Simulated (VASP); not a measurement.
# BaSr3 (Fm-3m) in VASP: further runs, part 2 of 2

VASP 6.6.1.

**5. Single point, r2SCAN**

This run uses another cell than the first one, of 57.93 Å³/atom.

POSCAR

```
BaSr3
1.0
    0.0000000000      4.8750000000      4.8750000000
    4.8750000000      0.0000000000      4.8750000000
    4.8750000000      4.8750000000      0.0000000000
Ba Sr
1 3
Direct
    0.0000000000      0.0000000000      0.0000000000
    0.2500000000      0.2500000000      0.2500000000
    0.7500000000      0.7500000000      0.7500000000
    0.5000000000      0.5000000000      0.5000000000
```

INCAR.step1

```
ALGO     = Normal         # electronic algorithm
EDIFF    = 1E-4           # SCF threshold, eV
ENCUT    = 520            # plane-wave cutoff, eV
GGA      = PE             # functional
ISMEAR   = -1             # smearing method
LASPH    = True           # aspherical terms in the spheres
LCHARG   = False          # write CHGCAR
LREAL    = False          # projectors in reciprocal space
LWAVE    = True           # write WAVECAR
NBANDS   = 28             # bands
NELM     = 80             # most SCF steps
PREC     = Accurate       # precision mode
SIGMA    = 0.1            # smearing width, eV
```

INCAR.step2

```
ALGO     = Normal         # electronic algorithm
EDIFF    = 1E-7           # SCF threshold, eV
ENCUT    = 520            # plane-wave cutoff, eV
ISIF     = 2              # what is computed and relaxed
ISMEAR   = -1             # smearing method
ISTART   = 1            
LASPH    = True           # aspherical terms in the spheres
LCHARG   = False          # write CHGCAR
LMIXTAU  = True         
LREAL    = False          # projectors in reciprocal space
LWAVE    = False          # write WAVECAR
METAGGA  = R2SCAN         # meta-GGA
NBANDS   = 28             # bands
NELM     = 80             # most SCF steps
PREC     = Accurate       # precision mode
SIGMA    = 0.1            # smearing width, eV
```

KPOINTS

```
k-points
0
Gamma
  4 4 4
```

Potentials or basis: VASP PAW PBE potentials, release 64 (Ba_sv, Sr_sv).

Command:

```sh
$ cat potpaw_PBE.64/Ba_sv/POTCAR potpaw_PBE.64/Sr_sv/POTCAR > POTCAR
$ cp INCAR.step1 INCAR
$ mpirun -np 1 vasp_std > vasp.out
$ cp INCAR.step2 INCAR
$ mpirun -np 1 vasp_std > vasp.out
```

OUTCAR:

```text
EDIFF = 1E-7
   ENCUT = 520
   ISIF = 2
   ISMEAR = -1
   ISTART = 1
   LASPH = True
   LREAL = False
   METAGGA = R2SCAN
   NELM = 80
   PREC = Accurate

 ion  position               nearest neighbor table
   1  0.000  0.000  0.000-   3 4.22   3 4.22   3 4.22   2 4.22   3 4.22   2 4.22   2 4.22   2 4.22
                             4 4.88   4 4.88   4 4.88   4 4.88   4 4.88   4 4.88
   2  0.250  0.250  0.250-   1 4.22   1 4.22   1 4.22   1 4.22   4 4.22   4 4.22   4 4.22   4 4.22
                             3 4.88   3 4.88   3 4.88   3 4.88   3 4.88   3 4.88
[... 434 lines left out ...]
  --------------------------------------------------------------------------------------
  -------------------------------------------------------------------------------------
  Total       -0.0211070     -0.0211070     -0.0211070     -0.0000000     -0.0000000      0.0000000
  in kB       -0.1459428     -0.1459428     -0.1459428     -0.0000000     -0.0000000      0.0000000
  external PRESSURE =      -0.1459428 kB  Pullay stress =       0.0000000 kB

 VOLUME and BASIS-vectors are now :
 -----------------------------------------------------------------------------
  energy-cutoff  :      520.00
  volume of cell :      231.71
      direct lattice vectors                 reciprocal lattice vectors
     0.000000000  4.875000000  4.875000000    -0.102564103  0.102564103  0.102564103
     4.875000000  0.000000000  4.875000000     0.102564103 -0.102564103  0.102564103
     4.875000000  4.875000000  0.000000000     0.102564103  0.102564103 -0.102564103

 POSITION                                       TOTAL-FORCE (eV/Angst)
 -----------------------------------------------------------------------------------
      0.00000      0.00000      0.00000         0.000000      0.000000      0.000000
      2.43750      2.43750      2.43750         0.000000      0.000000      0.000000
      7.31250      7.31250      7.31250        -0.000000     -0.000000     -0.000000
      4.87500      4.87500      4.87500         0.000000      0.000000      0.000000
 -----------------------------------------------------------------------------------
    total drift:                                0.000000      0.000000     -0.000000

  FREE ENERGIE OF THE ION-ELECTRON SYSTEM (eV)
  ---------------------------------------------------
  free  energy   TOTEN  =       -71.7940146410 eV

  energy  without entropy=      -71.5967499884  energy(sigma->0) =      -71.69538231
```

OUTCAR.step1:

```text
EDIFF = 1E-4
   ENCUT = 520
   GGA = PE
   ISMEAR = -1
   LASPH = True
   LREAL = False
[... 460 lines left out ...]
      2.43750      2.43750      2.43750         0.000000      0.000000      0.000000
      7.31250      7.31250      7.31250        -0.000000     -0.000000     -0.000000
      4.87500      4.87500      4.87500        -0.000000     -0.000000     -0.000000
 -----------------------------------------------------------------------------------
    total drift:                                0.000000      0.000000     -0.000000

  FREE ENERGIE OF THE ION-ELECTRON SYSTEM (eV)
  ---------------------------------------------------
  free  energy   TOTEN  =        -6.8858691411 eV

  energy  without entropy=       -6.6877422505  energy(sigma->0) =       -6.78680570
```

OSZICAR.step1:

```text
N       E                     dE             d eps       ncg     rms          rms(c)
DAV:   1     0.278134361850E+03    0.27813E+03   -0.17930E+04   448   0.120E+03
DAV:   2     0.176402005796E+02   -0.26049E+03   -0.25638E+03   568   0.271E+02
DAV:   3    -0.550525034639E+01   -0.23145E+02   -0.22823E+02   708   0.627E+01
DAV:   4    -0.683976656487E+01   -0.13345E+01   -0.13287E+01   636   0.134E+01
DAV:   5    -0.690972980551E+01   -0.69963E-01   -0.69946E-01   644   0.241E+00    0.181E+01
DAV:   6    -0.688564692784E+01    0.24083E-01   -0.10665E-01   568   0.160E+00    0.106E+01
DAV:   7    -0.688538997442E+01    0.25695E-03   -0.12381E-01   572   0.199E+00    0.469E-01
DAV:   8    -0.688562839800E+01   -0.23842E-03   -0.11724E-02   640   0.398E-01    0.235E-01
DAV:   9    -0.688578997756E+01   -0.16158E-03   -0.49073E-04   472   0.103E-01    0.861E-02
DAV:  10    -0.688586914110E+01   -0.79164E-04   -0.57168E-05   288   0.478E-02
   1 F= -.68858691E+01 E0= -.67868057E+01  d E =-.198127E+00
```

It took 3.9 min on 1 thread of AMD EPYC 9R45 (Zen 5), shared host; peak memory 0.4 GiB.

Results:

- Free energy: -71.7940 eV
- Pressure: 0.0 GPa
- Band gap on the k mesh: zero (bands 20 and 21 overlap by 0.23 eV)

Levels at points of the mesh, in eV from the Fermi level:
| k point | band 18 | band 19 | band 20 | band 21 | band 22 | band 23 |
| --- | --- | --- | --- | --- | --- | --- |
| (0.00, 0.00, 0.00) | -0.23 | -0.23 | 0.18 | 0.18 | 0.18 | 0.67 |
| (0.50, 0.00, 0.00) | -2.02 | -0.05 | -0.05 | 0.43 | 0.43 | 0.77 |
| (0.50, 0.50, 0.00) | -1.61 | -1.07 | -0.65 | 0.36 | 0.36 | 1.12 |

Caveat: the PAW data sets were made with another functional, which shifts forces and pressure a little; spin-orbit coupling is left out, which moves the levels of the heavy elements.

**6. Single point, r2SCAN**

This run uses another cell than the first one, of 59.38 Å³/atom.

POSCAR

```
BaSr3
1.0
    0.0000000000      4.9152910833      4.9152910833
    4.9152910833      0.0000000000      4.9152910833
    4.9152910833      4.9152910833      0.0000000000
Ba Sr
1 3
Direct
    0.0000000000      0.0000000000      0.0000000000
    0.2500000000      0.2500000000      0.2500000000
    0.7500000000      0.7500000000      0.7500000000
    0.5000000000      0.5000000000      0.5000000000
```

INCAR.step1

```
  ALGO = Normal
  EDIFF = 1E-4
  ENCUT = 520
  GGA = PE
  ISMEAR = -1
  LASPH = T
  LCHARG = F
  LREAL = F
  LWAVE = T
  NBANDS = 28
  NELM = 60
  PREC = Accurate
  SIGMA = 0.1
```

INCAR.step2

```
  ALGO = Normal
  EDIFF = 1E-6
  ENCUT = 520
  ISIF = 2
  ISMEAR = -1
  ISTART = 1
  LASPH = T
  LCHARG = F
  LMIXTAU = T
  LREAL = F
  LWAVE = F
  METAGGA = R2SCAN
  NBANDS = 28
  NELM = 60
  PREC = Accurate
  SIGMA = 0.1
```

KPOINTS is that of step 5.

Potentials or basis: VASP PAW PBE potentials, release 64 (Ba_sv, Sr_sv).

Command:

```sh
$ cat potpaw_PBE.64/Ba_sv/POTCAR potpaw_PBE.64/Sr_sv/POTCAR > POTCAR
$ cp INCAR.step1 INCAR
$ mpirun -np 1 vasp_std > vasp.out
$ cp INCAR.step2 INCAR
$ mpirun -np 1 vasp_std > vasp.out
```

OUTCAR:

```text
EDIFF = 1E-6
   ENCUT = 520
   ISIF = 2
   ISMEAR = -1
   ISTART = 1
   LASPH = T
   LREAL = F
   METAGGA = R2SCAN
   NELM = 60
   PREC = Accurate

 ion  position               nearest neighbor table
   1  0.000  0.000  0.000-   3 4.26   3 4.26   3 4.26   2 4.26   3 4.26   2 4.26   2 4.26   2 4.26
                             4 4.92   4 4.92   4 4.92   4 4.92   4 4.92   4 4.92
   2  0.250  0.250  0.250-   1 4.26   1 4.26   1 4.26   1 4.26   4 4.26   4 4.26   4 4.26   4 4.26
[... 434 lines left out ...]
  Direction    XX          YY          ZZ          XY          YZ          ZX
  --------------------------------------------------------------------------------------
  -------------------------------------------------------------------------------------
  Total       -0.3957964     -0.3957964     -0.3957964     -0.0000000      0.0000000      0.0000000
  in kB       -2.6699596     -2.6699596     -2.6699596     -0.0000000      0.0000000      0.0000000
  external PRESSURE =      -2.6699596 kB  Pullay stress =       0.0000000 kB

 VOLUME and BASIS-vectors are now :
 -----------------------------------------------------------------------------
  energy-cutoff  :      520.00
  volume of cell :      237.51
      direct lattice vectors                 reciprocal lattice vectors
     0.000000000  4.915291083  4.915291083    -0.101723375  0.101723375  0.101723375
     4.915291083  0.000000000  4.915291083     0.101723375 -0.101723375  0.101723375
     4.915291083  4.915291083  0.000000000     0.101723375  0.101723375 -0.101723375

 POSITION                                       TOTAL-FORCE (eV/Angst)
 -----------------------------------------------------------------------------------
      0.00000      0.00000      0.00000        -0.000000     -0.000000      0.000000
      2.45765      2.45765      2.45765         0.000000      0.000000      0.000000
      7.37294      7.37294      7.37294        -0.000000     -0.000000     -0.000000
      4.91529      4.91529      4.91529        -0.000000     -0.000000      0.000000
 -----------------------------------------------------------------------------------
    total drift:                                0.000000      0.000000     -0.000000

  FREE ENERGIE OF THE ION-ELECTRON SYSTEM (eV)
  ---------------------------------------------------
  free  energy   TOTEN  =       -71.7891001402 eV

  energy  without entropy=      -71.5834698548  energy(sigma->0) =      -71.68628500
```

OUTCAR.step1:

```text
EDIFF = 1E-4
   ENCUT = 520
   GGA = PE
   ISMEAR = -1
   LASPH = T
[... 460 lines left out ...]
      0.00000      0.00000      0.00000         0.000000     -0.000000     -0.000000
      2.45765      2.45765      2.45765        -0.000000     -0.000000      0.000000
      7.37294      7.37294      7.37294         0.000000      0.000000      0.000000
      4.91529      4.91529      4.91529         0.000000     -0.000000     -0.000000
 -----------------------------------------------------------------------------------
    total drift:                                0.000000      0.000000     -0.000000

  FREE ENERGIE OF THE ION-ELECTRON SYSTEM (eV)
  ---------------------------------------------------
  free  energy   TOTEN  =        -6.8705716739 eV

  energy  without entropy=       -6.6653942632  energy(sigma->0) =       -6.76798297
```

It took 2.9 min on 1 thread of AMD EPYC 9R45 (Zen 5), shared host; peak memory 0.4 GiB.

Results:

```yaml
Free_energy: -71.7891 eV
Pressure: -0.3 GPa
Band_gap_on_the_k_mesh: zero (bands 20 and 21 overlap by 0.22 eV)
```

Levels at points of the mesh, in eV from the Fermi level:
```tsv
k point	band 16	band 17	band 18	band 19	band 20	band 21	band 22	band 23	band 24	band 25
(0.00, 0.00, 0.00)	-14.68	-3.54	-0.19	-0.19	0.17	0.17	0.17	0.65	0.65	0.65
(0.50, 0.00, 0.00)	-14.68	-2.09	-2.02	-0.05	-0.05	0.42	0.42	0.75	0.79	1.13
(0.50, 0.50, 0.00)	-14.68	-1.72	-1.62	-1.06	-0.64	0.32	0.32	1.13	1.28	1.28
```

Caveat: the PAW data sets were made with another functional, which shifts forces and pressure a little; spin-orbit coupling is left out, which moves the levels of the heavy elements.

**7. Summary**

| cell | gap on the mesh (eV) | pressure (GPa) |
| --- | --- | --- |
| a = 6.717 Å, angles 60.0°, 4 atoms | none | 0.9 |
| a = 6.777 Å, angles 60.0°, 4 atoms | none | 0.6 |
| a = 6.836 Å, angles 60.0°, 4 atoms | none | 0.3 |
| a = 6.894 Å, angles 60.0°, 4 atoms | none | 0.0 |
| a = 6.951 Å, angles 60.0°, 4 atoms | none | -0.3 |

Alike in all rows: task single point; level r2SCAN; potentials or basis VASP PAW PBE potentials, release 64 (Ba_sv, Sr_sv); no spin polarisation; k mesh 4 × 4 × 4; cutoff (eV) 520; smearing fermi-dirac 0.1 eV.

Caveats: the PAW data sets were made with another functional, which shifts forces and pressure a little; spin-orbit coupling is left out, which moves the levels of the heavy elements.

Absolute energies hang on the potentials; compare differences alone.
